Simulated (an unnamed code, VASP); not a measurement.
# BPO4 in two plane-wave programs, part 2 of 2

One calculation is typed for both programs; each brings its own data sets and cutoff. How far apart do they land? The cell is taken from a series of VASP runs on this material, whose earlier steps may have relaxed, scaled or displaced it; both programs get it as it stands.

VASP 6.6.1 and the unnamed code.

So far: Starting point; the unnamed code: relaxation of cell and atoms, PBEsol with D3(BJ).

## Step 3: VASP: relaxation of cell and atoms, PBEsol with D3(BJ)

Level of this step: PBEsol with D3(BJ); plane waves and PAW (P, O, B) (VASP).

The same cell, functional, mesh and smearing now go to VASP, with its own data sets and cutoff.

Lines of VASP's logs that name or quote its potential files are left out.

The input, INCAR:

```
SYSTEM = BPO4
PREC = Accurate
ENCUT = 520
EDIFF = 1E-07
NELM = 100
ISMEAR = 0
SIGMA = 0.03
LREAL = .FALSE.
ALGO = Normal
GGA = PS
IVDW = 12
NBANDS = 22
LORBIT = 11
LWAVE = .FALSE.
LCHARG = .FALSE.
KPAR = 4
IBRION = 2
NSW = 50
ISIF = 3
EDIFFG = -0.002
```

The input, POSCAR:

```
BPO4
1.0
   -2.1660000000      2.1660000000      3.3200000000
    2.1660000000     -2.1660000000      3.3200000000
    2.1660000000      2.1660000000     -3.3200000000
P O B
1 4 1
Direct
    0.0000000000      0.0000000000      0.0000000000
    0.0070000000      0.6090000000      0.8780000000
    0.8710000000      0.9930000000      0.6020000000
    0.7310000000      0.1290000000      0.1220000000
    0.3910000000      0.2690000000      0.3980000000
    0.7500000000      0.2500000000      0.5000000000
```

The input, KPOINTS:

```
Automatic mesh
0
Gamma
8 8 8
0 0 0
```

The projector-augmented-wave data sets are P, O and B (PBE family, release 64).

Command:

```console
> mpirun -np 4 vasp_std
```

Numbers of over 12 decimals in the logs are rounded to 6 here.

The program printed:

```text
[banner, memory and clock lines left out]
running    4 mpi-ranks, on    1 nodes
 distrk:  each k-point on    1 cores,    4 groups
 distr:  one band on    1 cores,    1 groups

 POSCAR found type information on POSCAR P O B
 POSCAR found :  3 types and       6 ions
|                                                                             |
|               ----> ADVICE to this user running VASP <----                  |
|                                                                             |
|     You enforced a specific xc type in the INCAR file but a different       |
|     [... a line on the potential file left out ...]
|     I HOPE YOU KNOW WHAT YOU ARE DOING!                                     |
|                                                                             |

 LDA part: xc-table for (Slater+PW92), standard interpolation
 POSCAR, INCAR and KPOINTS ok, starting setup
 FFT: planning ... GRIDC
 FFT: planning ... GRID_SOFT
 FFT: planning ... GRID
 WAVECAR not read
 entering main loop
       N       E                     dE             d eps       ncg     rms          rms(c)
DAV:   1     0.180300636211E+03    0.18030E+03   -0.17587E+04  3440   0.136E+03
DAV:   2    -0.427479595219E+02   -0.22305E+03   -0.21470E+03  4634   0.317E+02
DAV:   3    -0.522166746906E+02   -0.94687E+01   -0.94337E+01  4368   0.682E+01
DAV:   4    -0.523061957498E+02   -0.89521E-01   -0.89481E-01  4194   0.744E+00
DAV:   5    -0.523074528356E+02   -0.12571E-02   -0.12570E-02  4350   0.868E-01    0.227E+01
DAV:   6    -0.478357078220E+02    0.44717E+01   -0.14253E+01  4200   0.265E+01    0.108E+01
DAV:   7    -0.478005199609E+02    0.35188E-01   -0.61653E-01  4362   0.532E+00    0.383E+00
DAV:   8    -0.477828611434E+02    0.17659E-01   -0.33109E-02  4254   0.155E+00    0.948E-01
DAV:   9    -0.477836137502E+02   -0.75261E-03   -0.65341E-03  4278   0.645E-01    0.206E-01
DAV:  10    -0.477840587853E+02   -0.44504E-03   -0.36418E-04  4260   0.135E-01    0.119E-01
DAV:  11    -0.477841512241E+02   -0.92439E-04   -0.58216E-05  4290   0.602E-02    0.205E-02
DAV:  12    -0.477841629268E+02   -0.11703E-04   -0.13473E-05  4080   0.263E-02    0.728E-03
DAV:  13    -0.477841636339E+02   -0.70710E-06   -0.76313E-07  4338   0.666E-03    0.494E-03
DAV:  14    -0.477841637457E+02   -0.11182E-06   -0.21573E-07  3114   0.345E-03    0.765E-04
DAV:  15    -0.477841637373E+02    0.83865E-08   -0.14933E-08  3042   0.100E-03
   1 F= -.48354042E+02 E0= -.48354042E+02  d E =-.483540E+02
[... from here on, the cycles between the ionic steps are left out ...]
   2 F= -.48152575E+02 E0= -.48152575E+02  d E =0.201467E+00
  17 F= -.48426095E+02 E0= -.48426095E+02  d E =-.682011E-04
  18 F= -.48426105E+02 E0= -.48426105E+02  d E =-.781323E-04
  19 F= -.48426145E+02 E0= -.48426145E+02  d E =-.391411E-04
  20 F= -.48426151E+02 E0= -.48426151E+02  d E =-.460060E-04
  21 F= -.48426176E+02 E0= -.48426176E+02  d E =-.250795E-04
  22 F= -.48426193E+02 E0= -.48426193E+02  d E =-.418097E-04
  23 F= -.48426195E+02 E0= -.48426195E+02  d E =-.174954E-05
  24 F= -.48426196E+02 E0= -.48426196E+02  d E =-.275950E-05
  25 F= -.48426198E+02 E0= -.48426198E+02  d E =-.219158E-05
  26 F= -.48426199E+02 E0= -.48426199E+02  d E =-.304368E-05
  27 F= -.48426200E+02 E0= -.48426200E+02  d E =-.104629E-05
 ZBRENT: can't locate minimum, use default step
 trial-energy change:   -0.000001  1 .order   -0.000001   -0.000001   -0.000001
 step:   0.7182(harm=  1.0240)  dis= 0.00036  next Energy=   -48.426202 (dE=-0.350E-05)
 bond charge predicted
       N       E                     dE             d eps       ncg     rms          rms(c)
DAV:   1    -0.478570421652E+02   -0.66294E-04   -0.17343E-03  3432   0.323E-01    0.173E-02
DAV:   2    -0.478570407377E+02    0.14275E-05   -0.40456E-05  4368   0.472E-02    0.633E-03
DAV:   3    -0.478570400851E+02    0.65260E-06   -0.11325E-06  4344   0.885E-03    0.266E-03
DAV:   4    -0.478570398957E+02    0.18941E-06   -0.36913E-07  4356   0.499E-03    0.868E-04
DAV:   5    -0.478570398658E+02    0.29925E-07   -0.36461E-08  2424   0.151E-03
  28 F= -.48426201E+02 E0= -.48426201E+02  d E =-.242653E-05
 curvature:  -1.73 expect dE=-0.140E-05 dE for cont linesearch -0.210E-09
 trial: gam=-0.13549 g(F)=  0.199E-06 g(S)=  0.608E-06 ort = 0.569E-07 (trialstep = 0.287E+00)
 search vector abs. value=  0.128E-05
 reached required accuracy - stopping structural energy minimisation
```

OUTCAR, selected parts (step 3):

```text
ion  position               nearest neighbor table
   1  0.000  0.000  0.000-   2 1.54   4 1.54   5 1.54   3 1.54
   2  0.007  0.609  0.878-   6 1.44   1 1.54
   3  0.871  0.993  0.602-   6 1.44   1 1.54
   4  0.731  0.129  0.122-   6 1.44   1 1.54
   5  0.391  0.269  0.398-   6 1.44   1 1.54
   6  0.750  0.250  0.500-   3 1.44   2 1.44   4 1.44   5 1.44

  LATTYP: Found a body centered tetragonal cell.
 ALAT       =     4.3320000000
 C/A-ratio  =     1.5327793167

 Subroutine GETGRP returns: Found  4 space group operations
 (whereof  4 operations were pure point group operations)

The static configuration has the point symmetry S_4 .

 Found     78 irreducible k-points:

   k-points           NKPTS =     78   k-points in BZ     NKDIM =     78   number of bands    NBANDS=     22

   dimension x,y,z NGX =    36 NGY =   36 NGZ =   36
   dimension x,y,z NGXF=    72 NGYF=   72 NGZF=   72

   ENCUT  =  520.0 eV  38.22 Ry    6.18 a.u.   8.40  8.40  8.40*2*pi/ulx,y,z

   NELECT =      32.0000    total number of electrons

 k-points in reciprocal lattice and weights: Automatic mesh
   0.00000000  0.00000000  0.00000000       0.002
   0.12500000  0.00000000 -0.00000000       0.016
   0.25000000  0.00000000 -0.00000000       0.016
   0.37500000  0.00000000 -0.00000000       0.016
   0.50000000  0.00000000 -0.00000000       0.008
   0.12500000  0.12500000 -0.00000000       0.016
   0.25000000  0.12500000 -0.00000000       0.016
  -0.12500000 -0.25000000  0.00000000       0.016
   0.37500000  0.12500000 -0.00000000       0.016
[...]
-0.37500000 -0.37500000  0.37500000       0.004
   0.50000000  0.50000000  0.50000000       0.002

 Edisp (eV)   -0.56922

 average (electrostatic) potential at core
       1 -87.7183       2 -72.8409       3 -72.8409       4 -72.8409       5 -72.8409
       6 -30.8795

 E-fermi :   0.9194

 k-point     1 :       0.0000    0.0000    0.0000
  band No.  band energies     occupation
    ...
     12      -0.4344      2.00000
     13      -0.4344      2.00000
     14      -0.2975      2.00000
     15       0.4913      2.00000
     16       0.4913      2.00000
     17       8.1386      0.00000
     18       9.1080      0.00000
     19      11.4572      0.00000
     20      11.4572      0.00000
     21      12.8713      0.00000
    ...

 k-point     2 :       0.1250    0.0000   -0.0000
  band No.  band energies     occupation
    ...
     12      -0.6542      2.00000
     13      -0.4384      2.00000
     14      -0.3545      2.00000
     15       0.4624      2.00000
     16       0.5383      2.00000
     17       8.4265      0.00000
     18       9.2930      0.00000
     19      11.2457      0.00000
     20      11.4099      0.00000
     21      12.7988      0.00000
    ...

 k-point     3 :       0.2500    0.0000   -0.0000
  band No.  band energies     occupation
    ...
     12      -0.8705      2.00000
     13      -0.4590      2.00000
     14      -0.2868      2.00000
     15       0.3883      2.00000
     16       0.6481      2.00000
     17       9.0562      0.00000
     18       9.7808      0.00000
     19      10.8384      0.00000
     20      11.3455      0.00000
     21      12.6954      0.00000
    ...

 Edisp (eV)   -0.56916

  Total      -0.00201    -0.00201    -0.00821    -0.00000     0.00000     0.00000
  in kB      -0.05167    -0.05167    -0.21096    -0.00000     0.00000     0.00000
  external pressure =       -0.10 kB  Pullay stress =        0.00 kB

  energy-cutoff  :      520.00
  volume of cell :       62.39
      direct lattice vectors                 reciprocal lattice vectors
    -2.163955700  2.163955693  3.330768234    -0.000000000  0.231058335  0.150115518
     2.163955700 -2.163955693  3.330768234     0.231058335  0.000000000  0.150115518
     2.163955693  2.163955700 -3.330768234     0.231058335  0.231058335  0.000000000

 POSITION                                       TOTAL-FORCE (eV/Angst)
 -----------------------------------------------------------------------------------
     -0.00000      0.00000      0.00000        -0.000000      0.000000     -0.000000
      3.20521      0.62133     -0.84577        -0.000406     -0.000921      0.000140
      1.54263      1.04126      4.17654         0.000921     -0.000406     -0.000140
     -1.04126      1.54263      2.48500         0.000406      0.000921      0.000140
      0.62133      1.12270      0.84577        -0.000921      0.000406     -0.000140
     -0.00000      2.16396      1.66538        -0.000000      0.000000      0.000000
 -----------------------------------------------------------------------------------
    total drift:                               -0.000000     -0.000001     -0.000000

  FREE ENERGIE OF THE ION-ELECTRON SYSTEM (eV)
  ---------------------------------------------------
  free  energy   TOTEN  =       -48.4262014113 eV

  energy  without entropy=      -48.4262014113  energy(sigma->0) =      -48.42620141

 reached required accuracy - stopping structural energy minimisation

 total charge
# of ion       s       p       d       tot
------------------------------------------
    1        0.904   1.516   0.000   2.421
    2        1.555   3.680   0.000   5.234
    3        1.555   3.680   0.000   5.234
    4        1.555   3.680   0.000   5.234
    5        1.555   3.680   0.000   5.234
    6        0.651   1.326   0.000   1.977
--------------------------------------------------
tot          7.774  17.561   0.000  25.335

[... 3 further parts left out ...]
```

CONTCAR:

```
BPO4
   1.00000000000000
    -2.1639556996248195    2.1639556934546627    3.3307682344041378
     2.1639556996248195   -2.1639556934546627    3.3307682344041378
     2.1639556934546627    2.1639556996248195   -3.3307682344041378
  P               O               B
     1     4     1
Direct
     0.0000000000000000    0.0000000000000000    0.0000000000000000
     0.0165995606141938    0.6136280831574979    0.8841545715698845
     0.8675550109556908    0.9834004393858057    0.5970285225432967
     0.7294735115876132    0.1324449890443093    0.1158454284301155
     0.3863719168425024    0.2705264884123869    0.4029714774567033
     0.7500000000000000    0.2500000000000000    0.5000000000000000
```

The run keeps the 4 symmetry operations of its start, so it cannot find a distortion of lower symmetry.

## Step 4: Comparison

Known differences besides the potentials themselves: both relaxations stop at a tolerance, which leaves soft axes loose, and VASP keeps its plane-wave basis; the cutoff is 420 eV in the unnamed code and 520 eV in VASP; the unnamed code makes its cores anew for this functional, VASP keeps those of its PBE data sets; VASP leaves aspherical gradient terms in its spheres out (LASPH is not set), the unnamed code keeps them; the unnamed code adds a Pulay correction to the stress that steers its cell, VASP none. Total energies have different zeros and are not compared.

The two programs side by side:

```
                                         quantity  unnamed  VASP  difference
                                      volume (Å³)   62.17  62.39     -0.35 %
edge a after relaxation, in the typed setting (Å)   4.518  4.523     -0.13 %
```

The walks stopped with 0.00 GPa left in the unnamed code and -0.01 GPa in VASP; each walk ends within a tolerance, so the volume difference is uncertain by about these residues over the bulk modulus, most in soft cells.

## Step 5: VASP: relaxation of cell and atoms, r2SCAN

The relaxed volume is the usual yardstick between codes: its relative difference is about their pressure difference at one cell divided by the bulk modulus.

Edit INCAR of step 3 so:

```diff
@@ -9,4 +9,4 @@
 ALGO = Normal
-GGA = PS
-IVDW = 12
+METAGGA = R2SCAN
+LASPH = .TRUE.
 NBANDS = 22
```

POSCAR is that of step 3.

KPOINTS is that of step 3.

Command:

```console
> mpirun -np 4 vasp_std
```

The program printed:

```text
[banner, memory and clock lines left out]
running    4 mpi-ranks, on    1 nodes
[...]
[... a notice as in an earlier step ...]

 LDA part: xc-table for (None), standard interpolation
 POSCAR, INCAR and KPOINTS ok, starting setup
[...]
entering main loop
       N       E                     dE             d eps       ncg     rms          rms(c)
DAV:   1     0.167766981844E+03    0.16777E+03   -0.17926E+04  3432   0.138E+03
DAV:   2    -0.602894776077E+02   -0.22806E+03   -0.21952E+03  4644   0.324E+02
DAV:   3    -0.698834862440E+02   -0.95940E+01   -0.95600E+01  4368   0.691E+01
DAV:   4    -0.699680379070E+02   -0.84552E-01   -0.84518E-01  4152   0.730E+00
[...]
DAV:  12    -0.551368879056E+02    0.52261E-05   -0.39200E-05  4320   0.532E-02    0.550E-02
DAV:  13    -0.551368878846E+02    0.21046E-07   -0.26954E-06  4122   0.131E-02    0.731E-03
DAV:  14    -0.551368878921E+02   -0.75188E-08   -0.73724E-08  3078   0.244E-03
   1 F= -.55136888E+02 E0= -.55136888E+02  d E =-.551369E+02
[... from here on, the cycles between the ionic steps are left out ...]
   2 F= -.54670139E+02 E0= -.54670139E+02  d E =0.466749E+00
  15 F= -.55232910E+02 E0= -.55232910E+02  d E =-.725145E-04
  16 F= -.55232917E+02 E0= -.55232917E+02  d E =-.789180E-04
  17 F= -.55232934E+02 E0= -.55232934E+02  d E =-.173748E-04
  18 F= -.55232940E+02 E0= -.55232940E+02  d E =-.232834E-04
  19 F= -.55232938E+02 E0= -.55232938E+02  d E =-.206590E-04
  20 F= -.55232941E+02 E0= -.55232941E+02  d E =-.243003E-04
  21 F= -.55232944E+02 E0= -.55232944E+02  d E =-.246087E-05
  22 F= -.55232949E+02 E0= -.55232949E+02  d E =-.832363E-05
  23 F= -.55232956E+02 E0= -.55232956E+02  d E =-.145185E-04
  24 F= -.55232956E+02 E0= -.55232956E+02  d E =-.149497E-04
  25 F= -.55232957E+02 E0= -.55232957E+02  d E =-.114116E-05
  26 F= -.55232958E+02 E0= -.55232958E+02  d E =-.191542E-05
  27 F= -.55232958E+02 E0= -.55232958E+02  d E =-.190074E-05
[...]
reached required accuracy - stopping structural energy minimisation
```

From OUTCAR (step 5):

```text
  Total        0.0024418      0.0024418      0.0023235      0.0000003      0.0000000      0.0000000
  in kB        0.0619395      0.0619395      0.0589386      0.0000082      0.0000000      0.0000000
  external PRESSURE =       0.0609392 kB  Pullay stress =       0.0000000 kB

 POSITION                                       TOTAL-FORCE (eV/Angst)
 -----------------------------------------------------------------------------------
      0.00000     -0.00000      0.00000        -0.000000     -0.000000     -0.000000
      3.23120      0.59786     -0.84430        -0.000451     -0.000433     -0.001771
      1.57944      1.05391      4.17521         0.000433     -0.000451      0.001771
     -1.05391      1.57944      2.48660         0.000451      0.000433     -0.001771
      0.59786      1.12339      0.84430        -0.000433      0.000451      0.001771
      0.00000      2.17729      1.66545        -0.000000      0.000000      0.000000
 -----------------------------------------------------------------------------------
    total drift:                                0.000000      0.000001      0.000001

  FREE ENERGIE OF THE ION-ELECTRON SYSTEM (eV)
  ---------------------------------------------------
  free  energy   TOTEN  =       -55.2329580077 eV

  energy  without entropy=      -55.2329580077  energy(sigma->0) =      -55.23295801

[... 2 parts as in an earlier step ...]

[... 2 further parts left out ...]
[key lines of the parts left out:]
E-fermi :   0.4156
```

## Step 6: unnamed code: relaxation of cell and atoms, r2SCAN

The same cell, functional, mesh and smearing now go to the unnamed code, which takes its cutoff from its data sets.

The cell is taken from a series of VASP runs on this material, whose earlier steps may have relaxed, scaled or displaced it; both programs get it as it stands.

The input, input.yaml:

```yaml
crystal:
  lattice:
    - [-2.166, 2.166, 3.32]
    - [2.166, -2.166, 3.32]
    - [2.166, 2.166, -3.32]
  atoms:
    - { symbol: P, position: [0.0, 0.0, 0.0] }
    - { symbol: O, position: [0.007, 0.609, 0.878] }
    - { symbol: O, position: [0.871, 0.993, 0.602] }
    - { symbol: O, position: [0.731, 0.129, 0.122] }
    - { symbol: O, position: [0.391, 0.269, 0.398] }
    - { symbol: B, position: [0.75, 0.25, 0.5] }
hamiltonian:
  xc: r2scan
  pseudopotentials: { kind: paw }
kpoints:
  mp_grid: { grid: [8, 8, 8] }
scf:
  occupations: { method: gaussian, width: 0.03 }
relax:
  f_tol: 0.01
  max_steps: 60
  cell: { stress_tol: 0.05 }
output:
  forces: true
  stress: true
  write_density: true
  write_potential: true
  elf: true
  volumetric_format: npy
```

Command:

```console
> dft run input.yaml --threads 4 --pin off --max-ram 9216MiB --backend cpu --events-out ev --progress --plain --runs-dir out
```

The program printed:

```text
[...]
Crystal: 6 atoms, lattice volume = 62.304 Å³
Basis set: ecut = 500 eV, 1565 PW (Γ), exchange–correlation on 144×144×144 points (64 copies of the dense FFT grid, shifted against one another)
Bands: 22, of which v1, the nominal top of the filled ones, is band 16 counted from 1 (15 counted from 0)
Symmetry: 4 space group operations
[...]
cell:  # Å, volume = 63.0823 Å³
    - [-2.176239, 2.176239, 3.329926]
    - [2.176239, -2.176239, 3.329926]
    - [2.176239, 2.176239, -3.329926]
  atoms:
    - { symbol: P, position: [0, 0, 0] }
    - { symbol: O, position: [0.011673, 0.614521, 0.879968] }
    - { symbol: O, position: [0.868294, 0.988327, 0.602848] }
    - { symbol: O, position: [0.734554, 0.131706, 0.120032] }
    - { symbol: O, position: [0.385479, 0.265446, 0.397152] }
    - { symbol: B, position: [0.75, 0.250000, 0.5] }
[key lines of the parts left out:]
SCF converged after 5 iterations
Free energy (F): -3194.533107 eV
Fermi energy:    6.524933 eV
P = ⅓ Tr σ = -0.0017 GPa (-0.017 kbar)
```

Run time: 80 s. Hardware: 4 threads of Arm Neoverse N1, shared host; peak memory 0.6 GiB.

## Step 7: Comparison

What differs besides the data sets and the points named for the pairs above, as far as they apply: VASP keeps PBE cores, the unnamed code makes them for the functional; the cutoff is 500 eV in the unnamed code and 520 eV in VASP. Total energies have different zeros and are not compared.

Both answers:

```
                                         quantity  unnamed  VASP  difference
                                      volume (Å³)   63.08  63.16     -0.13 %
edge a after relaxation, in the typed setting (Å)   4.534  4.536     -0.04 %
```

The walks stopped with 0.00 GPa left in the unnamed code and 0.01 GPa in VASP; each walk ends within a tolerance, so the volume difference is uncertain by about these residues over the bulk modulus, most in soft cells.

## Step 8: What came out

```
difference in volume (relaxation of cell and atoms, PBEsol with D3(BJ)) : -0.35 %
difference in volume (relaxation of cell and atoms, r2SCAN)             : -0.13 %
```

**Reading.** The difference in volume is -0.35 % (relaxation of cell and atoms, PBEsol with D3(BJ)), within the 1.2 % picked in this series as the mark of a large difference, as far as the stopping tolerances let one tell. Such differences can come from data sets, numerical settings and the points named under the comparisons, not from the functional's error against experiment.

[Lines on the potential files, build, host, timing and source positions are cut from VASP's logs without a mark.]

[Logs are printed without paths, hosts, clocks, repeated set-up lines and the standing remarks that a program may print on its own settings, such as how far it seeks lower states.]

[Hosts, paths, dates, database ids (printed as entryN), source tags and the programs' standing remarks are cut or masked in the printed files.]
